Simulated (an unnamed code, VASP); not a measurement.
# SnS2 (Berndtite-2T): VASP beside the unnamed code, part 2 of 2

Aim: how closely do two programs agree when they are given the same cell, functional and k mesh? The cell is taken from a series of runs on this material, whose earlier steps may have relaxed, scaled, displaced or heated it; both programs get it as it stands.

VASP 6.6.1 and the unnamed code.

So far: Set-up; the unnamed code: zone-centre phonons, PBE with D3(BJ).

## (3) VASP: zone-centre phonons, PBE with D3(BJ)

Level of this step: PBE with D3(BJ); plane waves and PAW (S, Sn_d) (VASP).

The same cell, functional and mesh now go to VASP, with its own data sets.

Lines of VASP's logs that name or quote its potential files are left out.

Contents of INCAR:

```
SYSTEM = SnS2
PREC = Accurate
ENCUT = 500
EDIFF = 1E-08
NELM = 120
ISMEAR = 0
SIGMA = 0.01
LREAL = .FALSE.
ALGO = Normal
GGA = PE
IVDW = 12
NBANDS = 19
LORBIT = 11
LWAVE = .FALSE.
LCHARG = .FALSE.
ISIF = 2
IBRION = 6
NFREE = 2
POTIM = 0.015
NSW = 1
LASPH = .TRUE.
GGA_COMPAT = .FALSE.
EFERMI = MIDGAP
KPAR = 2
```

Contents of POSCAR:

```
SnS2
1.0
    3.6616945614      0.0000000000      0.0000000000
   -1.8308472807      3.1711205111      0.0000000000
    0.0000000000      0.0000000000      5.7149349761
S Sn
2 1
Direct
    0.3333333333      0.6666666667      0.2585821104
    0.6666666667      0.3333333333      0.7414178896
    0.0000000000      0.0000000000      0.0000000000
```

Contents of KPOINTS:

```
Automatic mesh
0
Gamma
12 12 8
0 0 0
```

The projector-augmented-wave data sets are S and Sn_d (PBE family, release 64).

The run is started by

```console
$ mpirun -np 2 vasp_std
```

Numbers of over 12 decimals in the logs are rounded to 6 here.

Log:

```text
[banner, memory and clock lines left out]
running    2 mpi-ranks, on    1 nodes
 distrk:  each k-point on    1 cores,    2 groups
 distr:  one band on    1 cores,    1 groups

 POSCAR found type information on POSCAR S Sn
 POSCAR found :  2 types and       3 ions
 LDA part: xc-table for (Slater+PW92), standard interpolation
 POSCAR, INCAR and KPOINTS ok, starting setup
 FFT: planning ... GRIDC
 FFT: planning ... GRID_SOFT
 FFT: planning ... GRID
 WAVECAR not read
 entering main loop
       N       E                     dE             d eps       ncg     rms          rms(c)
DAV:   1     0.205644436336E+03    0.20564E+03   -0.12278E+04  5061   0.160E+03
DAV:   2     0.101105306012E+02   -0.19553E+03   -0.18887E+03  5304   0.396E+02
DAV:   3    -0.127508273309E+02   -0.22861E+02   -0.22138E+02  6120   0.119E+02
DAV:   4    -0.136041705478E+02   -0.85334E+00   -0.85092E+00  6133   0.236E+01
DAV:   5    -0.136271782943E+02   -0.23008E-01   -0.23004E-01  7209   0.400E+00    0.877E+00
DAV:   6    -0.131530236753E+02    0.47415E+00   -0.10156E+00  7612   0.111E+01    0.632E+00
DAV:   7    -0.131299168925E+02    0.23107E-01   -0.28622E-01  6047   0.342E+00    0.210E+00
DAV:   8    -0.131295533571E+02    0.36354E-03   -0.26760E-02  6609   0.162E+00    0.654E-01
DAV:   9    -0.131299438221E+02   -0.39046E-03   -0.28018E-03  5811   0.405E-01    0.162E-01
DAV:  10    -0.131299369566E+02    0.68654E-05   -0.37424E-04  6458   0.137E-01    0.744E-02
DAV:  11    -0.131299893847E+02   -0.52428E-04   -0.78681E-05  5460   0.554E-02    0.226E-02
DAV:  12    -0.131299894477E+02   -0.63005E-07   -0.35886E-06  6585   0.134E-02    0.155E-02
DAV:  13    -0.131299912263E+02   -0.17786E-05   -0.36706E-06  5404   0.143E-02    0.536E-03
DAV:  14    -0.131299912311E+02   -0.47899E-08   -0.90461E-08  6387   0.224E-03
   1 F= -.14136350E+02 E0= -.14136350E+02  d E =0.000000E+00
[... from here on, the cycles between the ionic steps are left out ...]
   2 F= -.14135879E+02 E0= -.14135879E+02  d E =0.000000E+00
   3 F= -.14135879E+02 E0= -.14135879E+02  d E =0.000000E+00
   4 F= -.14135113E+02 E0= -.14135113E+02  d E =0.000000E+00
   5 F= -.14135348E+02 E0= -.14135348E+02  d E =0.000000E+00
   6 F= -.14135641E+02 E0= -.14135641E+02  d E =0.000000E+00
   7 F= -.14135641E+02 E0= -.14135641E+02  d E =0.000000E+00
   8 F= -.14134424E+02 E0= -.14134424E+02  d E =0.000000E+00
 Finite differences progress:
  Degree of freedom:   4/  4
  Displacement:        1/  2
  Total:               7/  8
 bond charge predicted
       N       E                     dE             d eps       ncg     rms          rms(c)
DAV:   1    -0.131162581108E+02    0.11805E-01   -0.43389E+00  6524   0.119E+01    0.596E-01
DAV:   2    -0.131281053278E+02   -0.11847E-01   -0.13879E-01  7242   0.268E+00    0.247E-01
DAV:   3    -0.131281709423E+02   -0.65615E-04   -0.29505E-03  6016   0.460E-01    0.102E-01
DAV:   4    -0.131280951313E+02    0.75811E-04   -0.19060E-04  7245   0.102E-01    0.615E-02
DAV:   5    -0.131280606318E+02    0.34500E-04   -0.10974E-04  5847   0.783E-02    0.366E-02
DAV:   6    -0.131280626737E+02   -0.20419E-05   -0.21299E-05  6693   0.336E-02    0.288E-02
DAV:   7    -0.131280632105E+02   -0.53684E-06   -0.58748E-06  5370   0.143E-02    0.266E-03
DAV:   8    -0.131280633404E+02   -0.12982E-06   -0.46005E-07  5912   0.578E-03    0.566E-03
DAV:   9    -0.131280633515E+02   -0.11183E-07   -0.30924E-08  5725   0.129E-03    0.255E-03
DAV:  10    -0.131280633795E+02   -0.27966E-07   -0.48580E-08  5430   0.106E-03    0.111E-03
DAV:  11    -0.131280633806E+02   -0.10573E-08   -0.37086E-09  2732   0.471E-04
   9 F= -.14134424E+02 E0= -.14134424E+02  d E =0.000000E+00
 Finite differences progress:
  Degree of freedom:   4/  4
  Displacement:        2/  2
  Total:               8/  8
```

From OUTCAR (step 3):

```text
ion  position               nearest neighbor table
   1  0.333  0.667  0.259-   3 2.58   3 2.58   3 2.58
   2  0.667  0.333  0.741-   3 2.58   3 2.58   3 2.58
   3  0.000  0.000  0.000-   1 2.58   2 2.58   2 2.58   1 2.58   2 2.58   1 2.58

  LATTYP: Found a hexagonal cell.
 ALAT       =     3.6616945614
 C/A-ratio  =     1.5607350314

 Subroutine GETGRP returns: Found 12 space group operations
 (whereof 12 operations were pure point group operations)

The static configuration has the point symmetry D_3d.

 Found    131 irreducible k-points:

   k-points           NKPTS =    131   k-points in BZ     NKDIM =    131   number of bands    NBANDS=     19

   dimension x,y,z NGX =    28 NGY =   28 NGZ =   42
   dimension x,y,z NGXF=    56 NGYF=   56 NGZF=   84

   ENCUT  =  500.0 eV  36.75 Ry    6.06 a.u.   6.68  6.68 10.42*2*pi/ulx,y,z

   NELECT =      26.0000    total number of electrons

 k-points in reciprocal lattice and weights: Automatic mesh
   0.00000000  0.00000000  0.00000000       0.001
   0.08333333  0.00000000  0.00000000       0.005
   0.16666667  0.00000000  0.00000000       0.005
   0.25000000  0.00000000  0.00000000       0.005
   0.33333333  0.00000000  0.00000000       0.005
   0.41666667  0.00000000  0.00000000       0.005
   0.50000000  0.00000000  0.00000000       0.003
   0.08333333  0.08333333  0.00000000       0.005
   0.16666667  0.08333333  0.00000000       0.010
[...]
0.33333333  0.25000000  0.50000000       0.010
   0.33333333  0.33333333  0.50000000       0.002

 Edisp (eV)   -1.00636

 average (electrostatic) potential at core
       1 -85.4662       2 -85.5499       3-101.5361

 E-fermi :   5.7567

 k-point     1 :       0.0000    0.0000    0.0000
  band No.  band energies     occupation
    ...
      9       4.3254      2.00000
     10       4.3254      2.00000
     11       4.5732      2.00000
     12       4.5732      2.00000
     13       5.1492      2.00000
     14       6.8218      0.00000
     15       8.5969      0.00000
     16      10.4205      0.00000
     17      10.4205      0.00000
     18      14.1214      0.00000
    ...

 k-point     2 :       0.0833    0.0000    0.0000
  band No.  band energies     occupation
    ...
      9       3.5888      2.00000
     10       4.0111      2.00000
     11       4.3043      2.00000
     12       4.7489      2.00000
     13       5.1584      2.00000
     14       7.2981      0.00000
     15       8.9923      0.00000
     16      10.2027      0.00000
     17      10.5543      0.00000
     18      13.8591      0.00000
    ...

 k-point     3 :       0.1667    0.0000    0.0000
  band No.  band energies     occupation
    ...
      9       2.4367      2.00000
     10       3.5423      2.00000
     11       3.5679      2.00000
     12       4.8579      2.00000
     13       5.0847      2.00000
     14       7.8138      0.00000
     15       9.4304      0.00000
     16      10.4103      0.00000
     17      10.8442      0.00000
     18      12.8499      0.00000
    ...

 Edisp (eV)   -1.00636

  Total       0.18674     0.18674     0.19711     0.00000    -0.00000     0.00000
  in kB       4.50857     4.50857     4.75890     0.00000    -0.00000     0.00000
  external pressure =        4.59 kB  Pullay stress =        0.00 kB

  energy-cutoff  :      500.00
  volume of cell :       66.36
      direct lattice vectors                 reciprocal lattice vectors
     3.661694561  0.000000000  0.000000000     0.273097601  0.157672973  0.000000000
    -1.830847281  3.171120511  0.000000000     0.000000000  0.315345947  0.000000000
     0.000000000  0.000000000  5.714934976     0.000000000  0.000000000  0.174980119

 POSITION                                       TOTAL-FORCE (eV/Angst)
 -----------------------------------------------------------------------------------
     -0.00000      2.11408      1.47778         0.000000      0.000000     -0.134992
      1.83085      1.05704      4.23716        -0.000000      0.000000     -0.121552
      0.00000      0.00000     -0.01500         0.000000     -0.000000      0.256544
 -----------------------------------------------------------------------------------
    total drift:                                0.000000      0.000000     -0.000132

  FREE ENERGIE OF THE ION-ELECTRON SYSTEM (eV)
  ---------------------------------------------------
  free  energy   TOTEN  =       -14.1344244572 eV

  energy  without entropy=      -14.1344244572  energy(sigma->0) =      -14.13442446

 Eigenvectors and eigenvalues of the dynamical matrix
 ----------------------------------------------------

   1 f  =   10.020808 THz    62.962593 2PiTHz  334.258174 cm-1    41.442713 meV
             X         Y         Z           dx          dy          dz
     -0.000000  2.114080  1.477780     0.000000    0.000000   -0.569787
      1.830847  1.057040  4.237155    -0.000000    0.000000   -0.569787
      0.000000  0.000000  0.000000    -0.000000   -0.000000    0.592187

   2 f  =    9.294717 THz    58.400430 2PiTHz  310.038392 cm-1    38.439844 meV
             X         Y         Z           dx          dy          dz
     -0.000000  2.114080  1.477780     0.000000    0.000000    0.707107
      1.830847  1.057040  4.237155    -0.000000    0.000000   -0.707107
      0.000000  0.000000  0.000000    -0.000000   -0.000000    0.000000

   3 f  =    6.320116 THz    39.710458 2PiTHz  210.816368 cm-1    26.137887 meV
             X         Y         Z           dx          dy          dz
     -0.000000  2.114080  1.477780     0.000002   -0.707107   -0.000000
      1.830847  1.057040  4.237155    -0.000002    0.707107    0.000000
      0.000000  0.000000  0.000000     0.000000   -0.000000    0.000000

   4 f  =    6.320116 THz    39.710458 2PiTHz  210.816368 cm-1    26.137887 meV
             X         Y         Z           dx          dy          dz
     -0.000000  2.114080  1.477780    -0.707107   -0.000002    0.000000
      1.830847  1.057040  4.237155     0.707107    0.000002   -0.000000
      0.000000  0.000000  0.000000     0.000000    0.000000    0.000000

   5 f  =    6.060586 THz    38.079787 2PiTHz  202.159401 cm-1    25.064560 meV
             X         Y         Z           dx          dy          dz
     -0.000000  2.114080  1.477780     0.000000   -0.569363    0.000000
      1.830847  1.057040  4.237155    -0.000000   -0.569363    0.000000
      0.000000  0.000000  0.000000     0.000000    0.593002    0.000000

   6 f  =    6.060586 THz    38.079787 2PiTHz  202.159401 cm-1    25.064560 meV
             X         Y         Z           dx          dy          dz
     -0.000000  2.114080  1.477780    -0.569363    0.000000   -0.000000
      1.830847  1.057040  4.237155    -0.569363   -0.000000    0.000000
      0.000000  0.000000  0.000000     0.593002    0.000000    0.000000

   7 f/i=    0.000686 THz     0.004312 2PiTHz    0.022893 cm-1     0.002838 meV
             X         Y         Z           dx          dy          dz
     -0.000000  2.114080  1.477780    -0.000000   -0.000000   -0.418740
      1.830847  1.057040  4.237155     0.000000   -0.000000   -0.418740
      0.000000  0.000000  0.000000     0.000000   -0.000000   -0.805800

   8 f/i=    0.005715 THz     0.035907 2PiTHz    0.190627 cm-1     0.023635 meV
             X         Y         Z           dx          dy          dz
     -0.000000  2.114080  1.477780    -0.419316   -0.000000   -0.000000
      1.830847  1.057040  4.237155    -0.419316   -0.000000    0.000000
      0.000000  0.000000  0.000000    -0.805201   -0.000000    0.000000

   9 f/i=    0.005715 THz     0.035907 2PiTHz    0.190627 cm-1     0.023635 meV
             X         Y         Z           dx          dy          dz
     -0.000000  2.114080  1.477780    -0.000000   -0.419316    0.000000
      1.830847  1.057040  4.237155     0.000000   -0.419316    0.000000
      0.000000  0.000000  0.000000     0.000000   -0.805201    0.000000

 ELASTIC MODULI CONTR FROM IONIC RELAXATION (kBar)
 Direction    XX          YY          ZZ          XY          YZ          ZX
 --------------------------------------------------------------------------------
 XX        -171.5495   -164.1388   -386.6298     -0.0000     34.8591      0.0000
 YY        -164.1388   -171.5495   -386.6298     -0.0000    -34.8591      0.0000
 ZZ        -386.6298   -386.6298   -890.6035     -0.0000      0.0000      0.0000
 XY          -0.0000     -0.0000     -0.0000     -3.7053     -0.0000     34.8591
 YZ          34.8591    -34.8591      0.0000     -0.0000   -327.9477      0.0000
 ZX           0.0000      0.0000      0.0000     34.8591      0.0000   -327.9476
 --------------------------------------------------------------------------------

 total charge
# of ion       s       p       d       tot
------------------------------------------
    1        1.367   2.334   0.000   3.702
    2        1.367   2.334   0.000   3.702
    3        1.023   1.035  10.141  12.199
--------------------------------------------------
tot          3.758   5.704  10.141  19.602

[... 3 further parts left out ...]
```

CONTCAR:

```
SnS2
   1.00000000000000
     3.6616945614000000    0.0000000000000000    0.0000000000000000
    -1.8308472807000000    3.1711205110999998    0.0000000000000000
     0.0000000000000000    0.0000000000000000    5.7149349761000003
  S               Sn
     2     1
Direct
     0.3333333332999970    0.6666666667000030    0.2585821103999990
     0.6666666667000030    0.3333333332999970    0.7414178896000010
     0.0000000000000000    0.0000000000000000   -0.0026247017792381
```

The last energy, forces, stress and levels in OUTCAR belong to the last displaced cell, not to the cell of POSCAR.

Levels, forces or a CONTCAR printed for this step are those of its last displaced cell, not of the structure at rest.

## (4) Differences

Known differences besides the potentials themselves: fixed occupations in the unnamed code, narrow Gaussian smearing in VASP; the cutoff is 420 eV in the unnamed code and 500 eV in VASP; the unnamed code takes the dispersion share of the force constants at frozen C6 weights, VASP differentiates the full forces; VASP uses finite displacements, the unnamed code perturbation theory. Total energies have different zeros and are not compared.

Compared:

```csv
quantity,unnamed code,VASP,difference
optical mode 1 to 2 (cm⁻¹),203.5,202.2,+0.67 %
optical mode 3 to 4 (cm⁻¹),211.9,210.8,+0.51 %
optical mode 5 (cm⁻¹),309.9,310.0,-0.06 %
optical mode 6 (cm⁻¹),334.0,334.3,-0.08 %
```

Modes are paired by rising frequency, not by their patterns, so a pair may set unlike modes beside each other; they are those without the splitting of longitudinal modes.

## (5) What came out

- r.m.s. difference of the optical zone-centre modes, each program's sorted by frequency (zone-centre phonons, PBE with D3(BJ)): 1.0 cm⁻¹
- difference in optical mode 1 to 2 (zone-centre phonons, PBE with D3(BJ)): +0.7 %

What this shows: The r.m.s. difference of the optical zone-centre modes, each program's sorted by frequency is 1.0 cm⁻¹ (zone-centre phonons, PBE with D3(BJ)). Among the rows given in per cent, the largest difference of the zone-centre phonons, PBE with D3(BJ) pair is in optical mode 1 to 2, +0.7 %. How closely two codes agree says nothing of how well the functional describes the real material.

[Lines on the potential files, build, host, timing and source positions are cut from VASP's logs without a mark.]

[Logs are printed without paths, hosts, clocks, repeated set-up lines and the standing remarks that a program may print on its own settings, such as how far it seeks lower states.]

[Hosts, paths, dates, database ids (printed as entryN), source tags and the programs' standing remarks are cut or masked in the printed files.]

[VASP runs that did not converge can be left out without a line of their own.]
